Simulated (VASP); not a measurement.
# CdPd (P4/mmm) in VASP: further runs

Runs on CdPd. Level: r2SCAN. Tasks: single point.

Program: VASP 6.6.1. These are calculated values, not measurements. Logs are shortened: lines on timing, memory, paths and dates and some standing lists are left out, and cuts for length are marked.

**1. The cell of the first run**

It takes space group P4/mmm (No. 123, tetragonal). The conventional cell has a = 3.038 Å, b = 3.038 Å, c = 3.661 Å, α = 90.00°, β = 90.00°, γ = 90.00°. Cd (site symmetry 4/mmm) has 8 Pd at 2.82 Å and 6 Cd at 3.04 to 3.66 Å within 3.7 Å. Within 3.7 Å of Pd (site symmetry 4/mmm) lie 8 Cd at 2.82 Å and 6 Pd at 3.04 to 3.66 Å.

**2. Single point, r2SCAN**

The input, POSCAR:

```
CdPd
1.0
    3.0381770941      0.0000000000      0.0000000000
    0.0000000000      3.0381770941      0.0000000000
    0.0000000000      0.0000000000      3.6614026867
Cd Pd
1 1
Direct
    0.0000000000      0.0000000000      0.0000000000
    0.5000000000      0.5000000000      0.5000000000
```

The input, INCAR.step1:

```
PREC = Accurate
ENCUT = 520
ISMEAR = 0
SIGMA = 0.1
LREAL = F
LASPH = T
NELM = 60
NBANDS = 18
GGA = PE
ALGO = Normal
EDIFF = 1E-4
LWAVE = T
LCHARG = F
```

The input, INCAR.step2:

```
PREC = Accurate
ENCUT = 520
EDIFF = 1E-6
ISMEAR = 0
SIGMA = 0.1
LREAL = F
LASPH = T
NELM = 60
ALGO = Normal
ISIF = 2
LWAVE = F
LCHARG = F
METAGGA = R2SCAN
LMIXTAU = T
NBANDS = 18
ISTART = 1
```

The input, KPOINTS:

```
regular mesh
0
Gamma
  14 14 12
```

Potentials or basis: VASP PAW PBE potentials, release 64 (Cd, Pd).

Run with:

```bash
> cat potpaw_PBE.64/Cd/POTCAR potpaw_PBE.64/Pd/POTCAR > POTCAR
> cp INCAR.step1 INCAR
> mpirun -np 1 vasp_std > vasp.out
> cp INCAR.step2 INCAR
> mpirun -np 1 vasp_std > vasp.out
```

OUTCAR:

```text
PREC = Accurate
   ENCUT = 520
   EDIFF = 1E-6
   ISMEAR = 0
   LREAL = F
   LASPH = T
   NELM = 60
   ISIF = 2
   METAGGA = R2SCAN
   ISTART = 1

 ion  position               nearest neighbor table
   1  0.000  0.000  0.000-   2 2.82   2 2.82   2 2.82   2 2.82   2 2.82   2 2.82   2 2.82   2 2.82

   2  0.500  0.500  0.500-   1 2.82   1 2.82   1 2.82   1 2.82   1 2.82   1 2.82   1 2.82   1 2.82

  LATTYP: Found a simple tetragonal cell.
 ALAT       =     3.0381770941
 C/A-ratio  =     1.2051314236

  Lattice vectors:

 A1 = (   3.0381770941,   0.0000000000,   0.0000000000)
 A2 = (   0.0000000000,   3.0381770941,   0.0000000000)
 A3 = (   0.0000000000,   0.0000000000,   3.6614026867)

Analysis of symmetry for initial positions (statically):
=====================================================================
 Subroutine PRICEL returns:
 Original cell was already a primitive cell.

 Routine SETGRP: Setting up the symmetry group for a
 simple tetragonal supercell.

 Subroutine GETGRP returns: Found 16 space group operations
 (whereof 16 operations were pure point group operations)
 out of a pool of 16 trial point group operations.

The static configuration has the point symmetry D_4h.

Analysis of symmetry for dynamics (positions and initial velocities):
=====================================================================
 Subroutine PRICEL returns:
 Original cell was already a primitive cell.

 Routine SETGRP: Setting up the symmetry group for a
 simple tetragonal supercell.

 Subroutine GETGRP returns: Found 16 space group operations
 (whereof 16 operations were pure point group operations)
 out of a pool of 16 trial point group operations.

The dynamic configuration has the point symmetry D_4h.

 Subroutine INISYM returns: Found 16 space group operations
 (whereof 16 operations are pure point group operations),
 and found     1 'primitive' translations

----------------------------------------------------------------------------------------

                                     Primitive cell

  volume of cell :      33.7967

  direct lattice vectors                    reciprocal lattice vectors
     3.038177094  0.000000000  0.000000000     0.329144737  0.000000000  0.000000000
     0.000000000  3.038177094  0.000000000     0.000000000  0.329144737  0.000000000
     0.000000000  0.000000000  3.661402687     0.000000000  0.000000000  0.273119371

  length of vectors
     3.038177094  3.038177094  3.661402687     0.329144737  0.329144737  0.273119371

  position of ions in fractional coordinates (direct lattice)
     0.000000000  0.000000000  0.000000000
     0.500000000  0.500000000  0.500000000

  ion indices of the primitive-cell ions
   primitive index   ion index
                 1           1
                 2           2

----------------------------------------------------------------------------------------

 KPOINTS: regular mesh

Automatic generation of k-mesh.
 Grid dimensions read from file:
 generate k-points for:   14   14   12

 Generating k-lattice:

  Cartesian coordinates                     Fractional coordinates (reciprocal lattice)
     0.023510338  0.000000000  0.000000000     0.071428571  0.000000000  0.000000000
     0.000000000  0.023510338  0.000000000     0.000000000  0.071428571  0.000000000
     0.000000000  0.000000000  0.022759948     0.000000000  0.000000000  0.083333333

  Length of vectors
     0.023510338  0.023510338  0.022759948

  Shift w.r.t. Gamma in fractional coordinates (k-lattice)
     0.000000000  0.000000000  0.000000000

 Subroutine IBZKPT returns following result:
 ===========================================

 Found    252 irreducible k-points:

 Following reciprocal coordinates:
            Coordinates               Weight
  0.000000  0.000000  0.000000      1.000000
  0.071429  0.000000  0.000000      4.000000
  0.142857  0.000000  0.000000      4.000000
  0.214286  0.000000  0.000000      4.000000
  0.285714  0.000000  0.000000      4.000000
  0.357143  0.000000  0.000000      4.000000
[... 16 lines left out ...]
  0.285714  0.214286  0.000000      8.000000
  0.357143  0.214286  0.000000      8.000000
 [... further k-points ...]
   k-points           NKPTS =    252   k-points in BZ     NKDIM =    252   number of bands    NBANDS=     18
   number of dos      NEDOS =    301   number of ions     NIONS =      2
   total plane-waves  NPLWV =  16128
   dimension x,y,z NGX =    24 NGY =   24 NGZ =   28
   dimension x,y,z NGXF=    48 NGYF=   48 NGZF=   56
   ions per type =               1   1
   NGX,Y,Z   is equivalent  to a cutoff of  13.13, 13.13, 12.71 a.u.
   NGXF,Y,Z  is equivalent  to a cutoff of  26.27, 26.27, 25.43 a.u.
 SYSTEM =  unknown system
   PREC   = accura    normal or accurate (medium, high low for compatibility)
   ISTART =      1    job   : 0-new  1-cont  2-samecut
   ICHARG =      0    charge: 1-file 2-atom 10-const
   ISPIN  =      1    spin polarized calculation?
   LNONCOLLINEAR =      F non collinear calculations
   LSORBIT =      F    spin-orbit coupling
   LASPH  =      T    aspherical Exc in radial PAW
   ENCUT  =  520.0 eV  38.22 Ry    6.18 a.u.   5.65  5.65  6.81*2*pi/ulx,y,z
   NELM   =     60;   NELMIN=  2; NELMDL=  0     # of ELM steps
   EDIFF  = 0.1E-05   stopping-criterion for ELM
   LREAL  =      F    real-space projection
   EDIFFG = 0.1E-04   stopping-criterion for IOM
   NSW    =      0    number of steps for IOM
   IBRION =     -1    ionic relax: 0-MD 1-quasi-New 2-CG
   NFREE  =      0    steps in history (QN), initial steepest desc. (CG)
   ISIF   =      2    stress and relaxation
   ISYM   =      2    0-nonsym 1-usesym 2-fastsym
   POTIM  = 0.5000    time-step for ionic-motion
   TEBEG  =    0.0;   TEEND  =   0.0 temperature during run
   PSTRESS=    0.0 pullay stress
   NELECT =      22.0000    total number of electrons
   NUPDOWN=      -1.0000    fix difference up-down
   EMIN   =  10.00;   EMAX   =-10.00  energy-range for DOS
   EFERMI =   0.00;   METHOD = LEGACY
   ISMEAR =     0;   SIGMA  =   0.10  broadening in eV -4-tet -1-fermi 0-gaus
   EFERMI_NEDOS =   21; number of points for ismear=-14 and -15
   IALGO  =     38    algorithm
   IMIX   =      4    mixing-type and parameters
     AMIX     =   0.40;   BMIX     =  1.00
     AMIX_MAG =   1.60;   BMIX_MAG =  1.00
  volume/ion in A,a.u.               =      16.90       114.04
  Fermi-wavevector in a.u.,A,eV,Ry     =   1.418811  2.681164 27.388858  2.013024
  Thomas-Fermi vector in A             =   2.539897
   LORBIT       =      0    0 simple, 1 ext, 2 COOP (PROOUT), +10 PAW based schemes
   METAGGA = R2SCAN    functional components
   LHFCALC =     F    Hartree Fock is set to
   AEXX    =    0.0000 exact exchange contribution
   IVDW    =     0    specifies the selected vdW correction
   LEPSILON=     F    determine dielectric tensor
   LRPA    =     F    only Hartree local field effects (RPA)
 non-spin polarized calculation
 Gauss-broadening in eV      SIGMA  =   0.10
  energy-cutoff  :      520.00
  volume of cell :       33.80
 maximum number of plane-waves:       926
 NGX is ok and might be reduce to    24
   NGX = 11   NGY = 11   NGZ = 13

 number of electron      21.9999996 magnetization

 Free energy of the ion-electron system (eV)
  ---------------------------------------------------
  ext. energy  EPLUGINS =         0.00000000
  ---------------------------------------------------
  free energy    TOTEN  =       -43.93921989 eV

  energy without entropy =      -43.93685961  energy(sigma->0) =      -43.93803975

 E-fermi :   6.2534     XC(G=0): -13.2345

 val. band max:        6.2195268701   @ k =   0.4286   0.0714   0.4167
 cond. band min:       6.2545064182   @ k =   0.2857   0.1429   0.4167
 fundamental gap:      0.0349795481
 Fermi energy:         6.2534342272

 k-point     1 :       0.0000    0.0000    0.0000
  band No.  band energies     occupation
      1      -3.6736      2.00000
      2      -3.4713      2.00000
      3      -2.6230      2.00000
      4      -2.6230      2.00000
      5      -2.5760      2.00000
      6      -2.3931      2.00000
[... 10 lines left out ...]
     17      21.5713      0.00000
     18      23.2100      0.00000

 k-point     2 :       0.0714    0.0000    0.0000
  band No.  band energies     occupation
      1      -3.6426      2.00000
      2      -3.4370      2.00000
      3      -2.6437      2.00000
      4      -2.6152      2.00000
      5      -2.4833      2.00000
      6      -2.4111      2.00000
[... 10 lines left out ...]
     17      22.3193      0.00000
     18      23.2435      0.00000

 k-point     3 :       0.1429    0.0000    0.0000
  band No.  band energies     occupation
      1      -3.5728      2.00000
      2      -3.3308      2.00000
      3      -2.7012      2.00000
      4      -2.5933      2.00000
      5      -2.4615      2.00000
      6      -2.1978      2.00000
[... 10 lines left out ...]
     17      23.2004      0.00000
     18      24.1821      0.00000

 k-point     4 :       0.2143    0.0000    0.0000
  band No.  band energies     occupation
      1      -3.4956      2.00000
      2      -3.1680      2.00000
      3      -2.7831      2.00000
      4      -2.5613      2.00000
      5      -2.5334      2.00000
      6      -1.7096      2.00000
[... 375 lines left out ...]
      4      -2.8291      2.00000
      5      -2.7085      2.00000
      6      -0.7775      2.00000
[... 10 lines left out ...]
     17      22.3696      0.00000
     18      23.2757      0.00000

 k-point    23 :       0.2857    0.2143    0.0000
  band No.  band energies     occupation
      1      -3.0802      2.00000
      2      -2.9511      2.00000
      3      -2.9389      2.00000
      4      -2.8979      2.00000
      5      -2.7515      2.00000
      6      -0.1250      2.00000
[... 10 lines left out ...]
     17      21.2788      0.00000
     18      21.8260      0.00000

 k-point    24 :       0.3571    0.2143    0.0000
  band No.  band energies     occupation
      1      -3.1025      2.00000
      2      -3.0237      2.00000
      3      -2.9914      2.00000
      4      -2.7762      2.00000
      5      -2.7310      2.00000
      6       0.6518      2.00000
[... 10 lines left out ...]
     17      20.0623      0.00000
     18      20.2863      0.00000

 [... further k-points ...]

------------------------ aborting loop because EDIFF is reached ----------------------------------------

  FORCE on cell =-STRESS in cart. coord.  units (eV):
  Direction    XX          YY          ZZ          XY          YZ          ZX
  --------------------------------------------------------------------------------------
  -------------------------------------------------------------------------------------
  Total        0.2263270      0.2263270      0.2845373      0.0000000      0.0000000      0.0000000
  in kB       10.7293453     10.7293453     13.4888883      0.0000000      0.0000000      0.0000000
  external PRESSURE =      11.6491930 kB  Pullay stress =       0.0000000 kB

 VOLUME and BASIS-vectors are now :
 -----------------------------------------------------------------------------
  energy-cutoff  :      520.00
  volume of cell :       33.80
      direct lattice vectors                 reciprocal lattice vectors
     3.038177094  0.000000000  0.000000000     0.329144737  0.000000000  0.000000000
     0.000000000  3.038177094  0.000000000     0.000000000  0.329144737  0.000000000
     0.000000000  0.000000000  3.661402687     0.000000000  0.000000000  0.273119371

 POSITION                                       TOTAL-FORCE (eV/Angst)
 -----------------------------------------------------------------------------------
      0.00000      0.00000      0.00000         0.000000      0.000000      0.000000
      1.51909      1.51909      1.83070         0.000000      0.000000      0.000000
 -----------------------------------------------------------------------------------
    total drift:                                0.000000      0.000000     -0.000000

  FREE ENERGIE OF THE ION-ELECTRON SYSTEM (eV)
  ---------------------------------------------------
  free  energy   TOTEN  =       -43.9392198871 eV

  energy  without entropy=      -43.9368596096  energy(sigma->0) =      -43.93803975
```

Run time: 2.4 min. Hardware: 1 thread of Intel Xeon 6975P-C (Granite Rapids), shared host; peak memory 0.28 GiB.

Results:

```
Free energy            : -43.9392 eV
Pressure               : 1.2 GPa
Band gap on the k mesh : zero (bands 11 and 12 overlap by 5.95 eV)
```

Caveat: the PAW data sets were made with another functional, which shifts forces and pressure a little.

**3. Single point, r2SCAN (17.41 Å³/atom)**

This run uses another cell than the first one, of 17.41 Å³/atom.

The input, POSCAR:

```
CdPd
1.0
    3.0682600119      0.0000000000      0.0000000000
    0.0000000000      3.0682600119      0.0000000000
    0.0000000000      0.0000000000      3.6976565562
Cd Pd
1 1
Direct
    0.0000000000      0.0000000000      0.0000000000
    0.5000000000      0.5000000000      0.5000000000
```

The input, INCAR.step1:

```
  PREC = Accurate
  ENCUT = 520
  ISMEAR = 0
  SIGMA = 0.1
  LREAL = F
  LASPH = T
  NELM = 80
  NBANDS = 18
  GGA = PE
  ALGO = Normal
  EDIFF = 1E-4
  LWAVE = T
  LCHARG = F
```

The input, INCAR.step2:

```
  PREC = Accurate
  ENCUT = 520
  EDIFF = 1E-7
  ISMEAR = 0
  SIGMA = 0.1
  LREAL = F
  LASPH = T
  NELM = 80
  ALGO = Normal
  ISIF = 2
  LWAVE = F
  LCHARG = T
  METAGGA = R2SCAN
  LMIXTAU = T
  LELF = T
  LVHAR = T
  NBANDS = 18
  ISTART = 1
```

The input, KPOINTS:

```
Automatic mesh
0
Gamma
  14 14 12
```

Potentials or basis: VASP PAW PBE potentials, release 64 (Cd, Pd).

Run with:

```bash
> cat potpaw_PBE.64/Cd/POTCAR potpaw_PBE.64/Pd/POTCAR > POTCAR
> cp INCAR.step1 INCAR
> mpirun -np 1 vasp_std > vasp.out
> cp INCAR.step2 INCAR
> mpirun -np 1 vasp_std > vasp.out
```

Wall time 2.4 min (1 thread of Intel Xeon 6975P-C (Granite Rapids), shared host); peak memory 0.28 GiB.

Results (log left out):

- Free energy: -43.9348 eV
- Pressure: -2.5 GPa
- Band gap on the k mesh: zero (bands 11 and 12 overlap by 5.72 eV)

Stress tensor (GPa, compression positive):
```
-2.55  0.00  0.00
 0.00 -2.55  0.00
 0.00  0.00 -2.38
```

Levels at points of the mesh, in eV from the Fermi level:
```csv
k point,band 7,band 8,band 9,band 10,band 11,band 12,band 13,band 14,band 15,band 16
"(0.00, 0.00, 0.00)",-3.60,-3.28,-1.88,-1.88,-1.61,3.17,8.47,8.47,9.09,14.61
"(0.50, 0.00, 0.00)",-3.50,-3.48,-3.47,-2.55,-2.05,0.15,10.19,10.28,10.45,11.94
"(0.50, 0.50, 0.00)",-2.38,-2.35,-2.35,-0.97,0.09,0.09,4.69,5.37,10.70,11.72
"(0.00, 0.00, 0.50)",-5.36,-3.81,-2.48,-2.48,-1.83,-1.69,13.08,13.08,13.75,13.93
"(0.50, 0.00, 0.50)",-3.27,-2.12,-1.91,-1.62,-1.24,-0.63,3.09,3.65,14.53,14.72
"(0.50, 0.50, 0.50)",-4.10,-4.10,-1.77,-0.97,3.92,5.59,5.59,5.69,5.69,6.10
```

Caveat: the PAW data sets were made with another functional, which shifts forces and pressure a little.

The gap in the log of VASP goes by the Fermi energy; the results here count the filled bands.